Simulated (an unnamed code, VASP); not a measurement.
# Ta2TeSeN2 in two plane-wave programs

One calculation is typed for both programs; each brings its own data sets. How far apart do they land? Of the first pair: The structure shown is the start of the unnamed-code relaxation below; VASP solves that cell, so the two are compared at the walk's first step.

Main program and level: unnamed code; plane waves, with VASP 6.6.1 beside it; PBE.

### 1. The starting structure

The cell holds 6 atoms: 2 Ta, 1 Te, 1 Se and 2 N. Its edges and angles: a = 3.497 Å, b = 3.497 Å, c = 34.998 Å, α = 90.0°, β = 90.0°, γ = 90.0°. As first built, before any earlier steps moved the atoms or strained the cell (in the runner's words): the Te of the upper face replaced by Se in a single layer of TaTeN. Vacuum lies along c. The height across the vacuum is the one that the program set for its solve, not the one typed.

### 2. The unnamed code: relaxation, PBE

The unnamed code runs on its default PAW (the set named soft_2) files.

The two programs are compared at the cell with which this relaxation starts, whose forces are those of its first step.

input.yaml

```yaml
crystal:
  lattice:
    - [3.49695774, 0.0, 0.0]
    - [0.0, 3.49695774, 0.0]
    - [0.0, 0.0, 21.72112395]
  atoms:
    - { symbol: Ta, position: [0.0, 0.0, 0.45102711] }
    - { symbol: Ta, position: [0.5, 0.5, 0.54897289] }
    - { symbol: Te, position: [0.5, 0.5, 0.37111966] }
    - { symbol: Se, position: [0.0, 0.0, 0.62888034] }
    - { symbol: "N", position: [0.5, 0.0, 0.5] }
    - { symbol: "N", position: [0.0, 0.5, 0.5] }
  periodic: [true, true, false]
kpoints:
  mp_grid: { grid: [8, 8, 1] }
scf:
  occupations: { method: fermi_dirac, width: 0.05 }
hamiltonian:
  xc: pbe
  pseudopotentials: { kind: paw }
output:
  forces: true
  stress: true
relax:
  f_tol: 0.02
  max_steps: 50
  cell: {}
```

The run is started by

```
dft run input.yaml --threads 4 --pin off --max-ram 8192MiB --backend cpu --events-out ev --progress --plain --runs-dir out
```

Numbers of over 12 decimals in the logs are rounded to 6 here.

Output:

```text
Warning: crystal.periodic: the lattice vector that does not repeat stood 0.000° off the slab's normal, 21.721 Å along it as the deck builds it. The run solves the slab on a vector along the normal, 34.998 Å long, with every atom where it was (on the deck's vector they left 16.12 Å outside them, and the widest stretch free of ions among them is 1.74 Å). A fractional position that the run reports is one of the run's ce [...]
crystal.periodic: the lattice vector that does not repeat stood 0.000° off the slab's normal, 21.721 Å along it as the deck builds it. The run solves the slab on a vector along the normal, 34.998 Å long, with every atom where it was (on the deck's vector they left 16.12 Å outside them, and the widest stretch free of ions among them is 1.74 Å). A fractional position that the run reports is one of the run's cell, which [...]
Engine: dft, aarch64-unknown-linux-gnu
Pseudopotentials: kind: paw
Pseudopotential: Ta, paw, valence charge 13, recommended cutoff 420 eV (normal), Ta.paw
Pseudopotential: Te, paw, valence charge 16, recommended cutoff 420 eV (normal), Te.paw
Pseudopotential: Se, paw, valence charge 16, recommended cutoff 420 eV (normal), Se.paw
Pseudopotential: N, paw, valence charge 5, recommended cutoff 420 eV (normal), N.paw
Functional definition: PBE
  parameter kappa = 0.804
  parameter beta = 0.066725
  exchange = pbe_x(kappa = kappa, mu = beta*pi^2/3)
  correlation = pbe_c(beta = beta)
Crystal: 6 atoms, lattice volume = 427.977 Å³
Basis set: ecut = 420 eV, 8337 PW (Γ), exchange–correlation on 48×48×480 points (8 copies of the dense FFT grid, shifted against one another)
Bands: 41, of which v1, the nominal top of the filled ones, is band 34 counted from 1 (33 counted from 0)
Symmetry: 8 space group operations
Space group: P4mm (ITA 99), of the structure as read, at distance tolerance 7.5e-5 Å
k-points: 15 of 64
Non-local potential: Ta, projectors of the file, l = 0: 3, l = 1: 2, l = 2: 2, l = 3: 1
Non-local potential: Te, projectors of the file, l = 0: 2, l = 1: 2, l = 2: 2, l = 3: 2
Non-local potential: Se, projectors of the file, l = 0: 2, l = 1: 2, l = 2: 3, l = 3: 1
Non-local potential: N, projectors of the file, l = 0: 2, l = 1: 2, l = 2: 1
PAW form: soft (Blöchl's): semilocal exchange-correlation on the pseudo side does not see the compensation charge
PAW one-centre angular grid: Ta, 590 points (default); XC on 64 Gauss nodes
PAW one-centre angular grid: Te, 590 points (default); XC on 64 Gauss nodes
PAW one-centre angular grid: Se, 590 points (default); XC on 64 Gauss nodes
PAW one-centre angular grid: N, 110 points (default); XC on 64 Gauss nodes
[...]
SCF iter   2: F=—  HF=-33085.597599 eV  |F-HF|=—  |Δ(HF+E_count)|=   1.53e-3  Δρ=2.25e-3  dr2=7.57e-2  ethr=1.12e-4  ⟨swp⟩=4.5  Hψ=1335  notcnv=0
SCF iter   3: F=—  HF=-33085.585556 eV  |F-HF|=—  |Δ(HF+E_count)|=   1.20e-2  Δρ=4.68e-4  dr2=2.88e-3  ethr=1.11e-4  ⟨swp⟩=3.9  Hψ=1236  notcnv=0
SCF iter   4: F=—  HF=-33085.585042 eV  |F-HF|=—  |Δ(HF+E_count)|=   5.14e-4  Δρ=1.37e-4  dr2=1.65e-4  ethr=4.23e-6  ⟨swp⟩=3.7  Hψ=1189  notcnv=0
SCF iter   5: F=—  HF=-33085.585086 eV  |F-HF|=—  |Δ(HF+E_count)|=   4.41e-5  Δρ=4.12e-5  dr2=1.90e-5  ethr=2.43e-7  ⟨swp⟩=3.9  Hψ=1339  notcnv=0
SCF iter   6: F=—  HF=-33085.585090 eV  |F-HF|=—  |Δ(HF+E_count)|=   4.30e-6  Δρ=1.65e-5  dr2=1.47e-6  ethr=2.79e-8  ⟨swp⟩=3.2  Hψ=1154  notcnv=0
SCF iter   7: F=-33085.585092 eV  HF=-33085.585091 eV  |F-HF|=2.14e-7  |Δ(HF+E_count)|=   1.51e-6  Δρ=5.54e-6  dr2=2.41e-7  ethr=8.82e-10  ⟨swp⟩=7.4  Hψ=2867  notcnv=0
SCF 3 converged in 7 iterations: F = -33085.585092 eV  dr2 = 2.41e-7
relax step   3: F+E_penalty+E_count = -33085.58509169 eV  Δ(F+E_penalty+E_count) = -8.913e-2 eV  max|allowed force component| = 1.520e-1 eV/Å  Δτ_max = 0.1133 Å  P = +0.562 N/m  Ω = 429.124 Å³  energy of the carried Pulay correction = -3.718e-4 eV  fix = [c, alpha, beta]  reactions: c +0.000 N/m  (7 SCF iters, dr2 threshold 6.00e-7 eV, accepted)
[...]
relax step   4: F+E_penalty+E_count = -33085.58625490 eV  Δ(F+E_penalty+E_count) = -1.163e-3 eV  max|allowed force component| = 1.191e-1 eV/Å  Δτ_max = 0.0423 Å  P = -0.138 N/m  Ω = 432.590 Å³  energy of the carried Pulay correction = -1.489e-3 eV  fix = [c, alpha, beta]  reactions: c -0.000 N/m  (7 SCF iters, dr2 threshold 6.00e-7 eV, accepted)
[...]
relax step   5: F+E_penalty+E_count = -33085.58845575 eV  Δ(F+E_penalty+E_count) = -2.201e-3 eV  max|allowed force component| = 9.230e-3 eV/Å  Δτ_max = 0.0178 Å  P = -0.009 N/m  Ω = 431.310 Å³  energy of the carried Pulay correction = -1.077e-3 eV  fix = [c, alpha, beta]  reactions: c -0.000 N/m  (5 SCF iters, dr2 threshold 6.00e-7 eV, accepted)
[...]
relax step   6: F+E_penalty+E_count = -33085.58949036 eV  Δ(F+E_penalty+E_count) = -1.035e-3 eV  max|allowed force component| = 9.198e-3 eV/Å  Δτ_max = 0.0000 Å  P = +0.010 N/m  Ω = 431.310 Å³  fix = [c, alpha, beta]  reactions: c +0.000 N/m  stress off target by 9.81e-3 N/m on what of the cell is left free  SCF on the basis re-selected at this cell (its energy is not comparable with the rows above)  (7 SCF iters)
basis re-selected at this cell: Δ(F+E_penalty+E_count) = -1.035e-3 eV, ΔP = +0.018 N/m vs the last step (what re-selecting the basis moved, of the pressure what is left beyond the Pulay correction that the steps carried, after the strain that the cell walked since its last selection, with what the two solves' SCF thresholds leave and, on support functions, any second-order correction that the steps lacked; it is no m [...]
SCF converged after 7 iterations
Free energy (F): -33085.589490 eV
Harris-Foulkes:  -33085.589490 eV  (|F-HF|=1.19e-8)
Internal energy: -33085.565093 eV  (E = F + TS)
E sigma→0 (E₀):  -33085.577292 eV
Entropy (-TS):   -0.024397 eV (-4.066 meV/atom)
Fermi energy:    -4.840178 eV
--- Per-component energies (eV) ---
  E_band       = -2086.536312
  E_kinetic    = 1290.642704
  E_local      = -220630.713516  (includes V_loc(G=0)·N_el)
  E_nonlocal   = -786.107836
  E_hartree    = 109613.672977
  E_xc         = -785.231062
  E_vxc        = -762.726846  (∫ρ·V_xc dr)
  E_paw        = -23621.102024  (= ΣΔE_a)
  E_vpaw       = -424.975584  (= ΣTr[D̂ρ^β])
  E_aug_tail   = -0.000264  (compensation charges beyond the density's cutoff)
  E_ewald      = 101833.273928
  E_smearing   = -0.024397  (= −TS)
  E_closure    = -0.000000  (closes the sum)
  Σ components = -33085.589490   (vs F -33085.589490, Δ=0.00e0)
--- Forces (eV/Å), atoms counted from 1 ---
  atom   1  Ta     0.00000000     0.00000000     0.00567200
  atom   2  Ta    -0.00000000    -0.00000000    -0.00919830
  atom   3  Te    -0.00000000    -0.00000000    -0.00301468
  atom   4  Se    -0.00000000    -0.00000000    -0.00127056
  atom   5  N      0.00000000    -0.00000000     0.00390528
  atom   6  N     -0.00000000     0.00000000     0.00390528
  max |Σ_I F_I| component: 9.79e-7 eV/Å
--- 2D stress c σ (N/m, compression-positive) ---
        0.009810      -0.000000      -0.000000
       -0.000000       0.009810       0.000000
       -0.000000       0.000000       0.000000
  P = ½ c Tr σ = 0.0098 N/m
--- Relaxed structure (5 steps of the walk, 5 accepted, 1 SCFs on fresh bases) ---
  F+E_penalty+E_count = -33085.58949036 eV   max|allowed force component| = 9.198e-3 eV/Å   (the final SCF, on the basis selected at the relaxed cell)
  cell:  # Å, volume = 431.3105 Å³
    - [3.510551, 0, 0]
    - [0, 3.510551, 0.0]
    - [0, 0.0, 34.997703]
  atoms:
    - { symbol: Ta, position: [0, 0, 0.279682] }
    - { symbol: Ta, position: [0.5, 0.5, 0.343766] }
    - { symbol: Te, position: [0.5, 0.5, 0.228610] }
    - { symbol: Se, position: [0, 0, 0.387312] }
    - { symbol: N, position: [0.5, 0, 0.311281] }
    - { symbol: N, position: [0, 0.5, 0.311281] }
```

It took 37 s on 4 threads of Arm Neoverse V1, shared host; peak memory 0.84 GiB.

The column dr2 measures how far the density is from self-consistency, as an energy; F and HF (Harris–Foulkes) agree once it is small.

### 3. VASP: single point, PBE, start cell, pair 1

The same cell, functional, mesh and smearing now go to VASP, with its own data sets.

Lines of VASP's logs that name or quote its potential files are left out.

INCAR

```
SYSTEM = Ta2TeSeN2
PREC = Accurate
ENCUT = 520
EDIFF = 1E-06
NELM = 120
ISMEAR = -1
SIGMA = 0.05
LREAL = .FALSE.
ALGO = Normal
GGA = PE
NBANDS = 28
LASPH = .TRUE.
LORBIT = 11
LWAVE = .FALSE.
LCHARG = .FALSE.
ISIF = 2
LDIPOL = .TRUE.
IDIPOL = 3
DIPOL = 0.5 0.5 0.31
LVHAR = .TRUE.
GGA_COMPAT = .FALSE.
NELMDL = -8
KPAR = 2
```

POSCAR

```
Ta2TeSeN2
1.0
    3.4969580000      0.0000000000      0.0000000000
    0.0000000000      3.4969580000      0.0000000000
    0.0000000000      0.0000000000     34.9977030000
Ta Te Se N
2 1 1 2
Direct
    0.0000000000      0.0000000000      0.2799273998
    0.5000000000      0.5000000000      0.3407168750
    0.5000000000      0.5000000000      0.2303332879
    0.0000000000      0.0000000000      0.3903109870
    0.5000000000      0.0000000000      0.3103221374
    0.0000000000      0.5000000000      0.3103221374
```

KPOINTS

```
Automatic mesh
0
Gamma
8 8 1
0 0 0
```

The projector-augmented-wave data sets are Ta_pv, Te, Se and N (PBE family, release 64).

The run is started by

```
mpirun -np 2 vasp_std
```

Output:

```text
[banner, memory and clock lines left out]
running    2 mpi-ranks, on    1 nodes
 distrk:  each k-point on    1 cores,    2 groups
 distr:  one band on    1 cores,    1 groups

 POSCAR found type information on POSCAR TaTeSeN
 POSCAR found :  4 types and       6 ions
 LDA part: xc-table for (Slater+PW92), standard interpolation
 POSCAR, INCAR and KPOINTS ok, starting setup
 FFT: planning ... GRIDC
 FFT: planning ... GRID_SOFT
 FFT: planning ... GRID
 WAVECAR not read
 entering main loop
       N       E                     dE             d eps       ncg     rms          rms(c)
DAV:   1     0.339235948142E+03    0.33924E+03   -0.19745E+04  1072   0.120E+03
DAV:   2    -0.107140765620E+02   -0.34995E+03   -0.34180E+03  1168   0.255E+02
DAV:   3    -0.592019401648E+02   -0.48488E+02   -0.48064E+02  1080   0.943E+01
DAV:   4    -0.611026755997E+02   -0.19007E+01   -0.18895E+01  1108   0.207E+01
DAV:   5    -0.611596331448E+02   -0.56958E-01   -0.56901E-01  1164   0.323E+00
DAV:   6    -0.611611168403E+02   -0.14837E-02   -0.14835E-02  1128   0.528E-01
DAV:   7    -0.611611480002E+02   -0.31160E-04   -0.31159E-04  1200   0.751E-02
DAV:   8    -0.611611490246E+02   -0.10244E-05   -0.10244E-05  1096   0.130E-02    0.372E+01
DAV:   9    -0.509214158072E+02    0.10240E+02   -0.63877E+01  1036   0.435E+01    0.135E+01
DAV:  10    -0.509425444705E+02   -0.21129E-01   -0.69094E+00  1068   0.135E+01    0.833E+00
DAV:  11    -0.510666795028E+02   -0.12414E+00   -0.43350E+00  1172   0.986E+00    0.226E+00
DAV:  12    -0.508653393111E+02    0.20134E+00   -0.64740E+00  1136   0.923E+00    0.134E+00
DAV:  13    -0.507512117732E+02    0.11413E+00   -0.10226E+00  1124   0.387E+00    0.636E-01
DAV:  14    -0.507446040884E+02    0.66077E-02   -0.61521E-02   996   0.120E+00    0.416E-01
[...]
DAV:  23    -0.507440749419E+02   -0.38656E-04   -0.12454E-05   864   0.126E-02    0.575E-03
DAV:  24    -0.507440873850E+02   -0.12443E-04   -0.12330E-06   684   0.638E-03    0.719E-03
DAV:  25    -0.507440998140E+02   -0.12429E-04   -0.36191E-07   580   0.323E-03    0.531E-03
DAV:  26    -0.507441163081E+02   -0.16494E-04   -0.69683E-07   652   0.285E-03    0.426E-03
DAV:  27    -0.507441221735E+02   -0.58654E-05   -0.13137E-07   584   0.169E-03    0.267E-03
DAV:  28    -0.507441269467E+02   -0.47732E-05   -0.11660E-07   612   0.153E-03    0.138E-03
DAV:  29    -0.507441289897E+02   -0.20430E-05   -0.71870E-08   580   0.105E-03    0.496E-04
DAV:  30    -0.507441294294E+02   -0.43965E-06   -0.19350E-08   552   0.632E-04
   1 F= -.50744129E+02 E0= -.50729871E+02  d E =-.285177E-01
```

From OUTCAR (step 3):

```text
ion  position               nearest neighbor table
   1  0.000  0.000  0.280-   5 2.05   6 2.05   6 2.05   5 2.05   3 3.02   3 3.02   3 3.02   3 3.02
                             2 3.26   2 3.26   2 3.26   2 3.26
   2  0.500  0.500  0.341-   5 2.05   6 2.05   5 2.05   6 2.05   4 3.02   4 3.02   4 3.02   4 3.02
                             1 3.26   1 3.26   1 3.26   1 3.26
   3  0.500  0.500  0.230-   1 3.02   1 3.02   1 3.02   1 3.02
   4  0.000  0.000  0.390-   2 3.02   2 3.02   2 3.02   2 3.02
   5  0.500  0.000  0.310-   1 2.05   2 2.05   2 2.05   1 2.05
   6  0.000  0.500  0.310-   1 2.05   2 2.05   1 2.05   2 2.05

  LATTYP: Found a simple tetragonal cell.
 ALAT       =     3.4969580000
 C/A-ratio  =    10.0080421326

 Subroutine GETGRP returns: Found  8 space group operations
 (whereof  8 operations were pure point group operations)

The static configuration has the point symmetry C_4v.

 Found     15 irreducible k-points:

   k-points           NKPTS =     15   k-points in BZ     NKDIM =     15   number of bands    NBANDS=     28

   dimension x,y,z NGX =    28 NGY =   28 NGZ =  270
   dimension x,y,z NGXF=    56 NGYF=   56 NGZF=  540

   ENCUT  =  520.0 eV  38.22 Ry    6.18 a.u.   6.50  6.50 65.07*2*pi/ulx,y,z

   NELECT =      44.0000    total number of electrons

 k-points in reciprocal lattice and weights: Automatic mesh
   0.00000000  0.00000000  0.00000000       0.016
   0.12500000  0.00000000  0.00000000       0.062
   0.25000000  0.00000000  0.00000000       0.062
   0.37500000  0.00000000  0.00000000       0.062
   0.50000000  0.00000000  0.00000000       0.031
   0.12500000  0.12500000  0.00000000       0.062
   0.25000000  0.12500000  0.00000000       0.125
   0.37500000  0.12500000  0.00000000       0.125
   0.50000000  0.12500000  0.00000000       0.062
[...]
0.50000000  0.37500000  0.00000000       0.062
   0.50000000  0.50000000  0.00000000       0.016

 dipolmoment           0.000000      0.000000      0.048298 electrons x Angstroem

 average (electrostatic) potential at core
       1 -46.4556       2 -46.8434       3 -96.6648       4 -60.2991       5 -71.5109
       6 -71.5109

 E-fermi :  -2.2839

 k-point     1 :       0.0000    0.0000    0.0000
  band No.  band energies     occupation
    ...
     19      -2.9375      2.00000
     20      -2.9375      2.00000
     21      -2.2719      0.87971
     22      -2.2441      0.62123
     23      -2.2441      0.62123
     24      -1.9442      0.00224
     25      -1.2059      0.00000
     26      -0.6868      0.00000
     27      -0.1035      0.00000
     28       1.7041      0.00000

 k-point     2 :       0.1250    0.0000    0.0000
  band No.  band energies     occupation
    ...
     17      -4.8195      2.00000
     18      -4.1342      2.00000
     19      -3.9344      2.00000
     20      -3.4800      2.00000
     21      -3.0376      2.00000
     22      -2.2222      0.45095
     23      -1.9852      0.00507
     24      -1.6120      0.00000
     25      -0.6083      0.00000
     26      -0.4375      0.00000
    ...

 k-point     3 :       0.2500    0.0000    0.0000
  band No.  band energies     occupation
    ...
     18      -5.1643      2.00000
     19      -4.2087      2.00000
     20      -3.9056      2.00000
     21      -3.1794      2.00000
     22      -2.2685      0.84635
     23      -1.5371      0.00000
     24      -1.4219      0.00000
     25      -0.3197      0.00000
     26       0.1139      0.00000
     27       0.5669      0.00000
    ...

  Total        3.8602831      3.8602831      2.3609176      0.0000000      0.0000000      0.0000000
  in kB       14.4513814     14.4513814      8.8383468      0.0000000      0.0000000      0.0000000
  external PRESSURE =      12.5803698 kB  Pullay stress =       0.0000000 kB

  energy-cutoff  :      520.00
  volume of cell :      427.98
      direct lattice vectors                 reciprocal lattice vectors
     3.496958000  0.000000000  0.000000000     0.285962828  0.000000000  0.000000000
     0.000000000  3.496958000  0.000000000     0.000000000  0.285962828  0.000000000
     0.000000000  0.000000000 34.997703000     0.000000000  0.000000000  0.028573304

 POSITION                                       TOTAL-FORCE (eV/Angst)
 -----------------------------------------------------------------------------------
      0.00000      0.00000      9.79682        -0.000000     -0.000000     -1.172991
      1.74848      1.74848     11.92431         0.000000     -0.000000      2.573136
      1.74848      1.74848      8.06114        -0.000000     -0.000000     -0.650572
      0.00000      0.00000     13.65999        -0.000000      0.000000     -1.215081
      1.74848      0.00000     10.86056        -0.000000     -0.000000      0.232754
      0.00000      1.74848     10.86056        -0.000000     -0.000000      0.232754
 -----------------------------------------------------------------------------------
    total drift:                                0.000000      0.000000     -0.000665

  FREE ENERGIE OF THE ION-ELECTRON SYSTEM (eV)
  ---------------------------------------------------
  free  energy   TOTEN  =       -50.7441294294 eV

  energy  without entropy=      -50.7156117046  energy(sigma->0) =      -50.72987057

 vacuum level on the upper side and lower side of the slab         3.095         2.380

 total charge
# of ion       s       p       d       tot
------------------------------------------
    1        0.330   6.237   2.323   8.890
    2        0.325   6.223   2.220   8.768
    3        1.392   1.998   0.039   3.429
    4        1.482   2.257   0.020   3.759
    5        1.258   2.610   0.000   3.868
    6        1.258   2.610   0.000   3.868
--------------------------------------------------
tot          6.044  21.936   4.602  32.581

[... 3 further parts left out ...]
```

(Continued in part 2 of 2.)

[Lines on the potential files, build, host, timing and source positions are cut from VASP's logs without a mark.]

[Logs are printed without paths, hosts, clocks, repeated set-up lines and the standing remarks that a program may print on its own settings, such as how far it seeks lower states.]

[Hosts, paths, dates, database ids (printed as entryN), source tags and the programs' standing remarks are cut or masked in the printed files.]

[VASP runs that did not converge can be left out without a line of their own.]
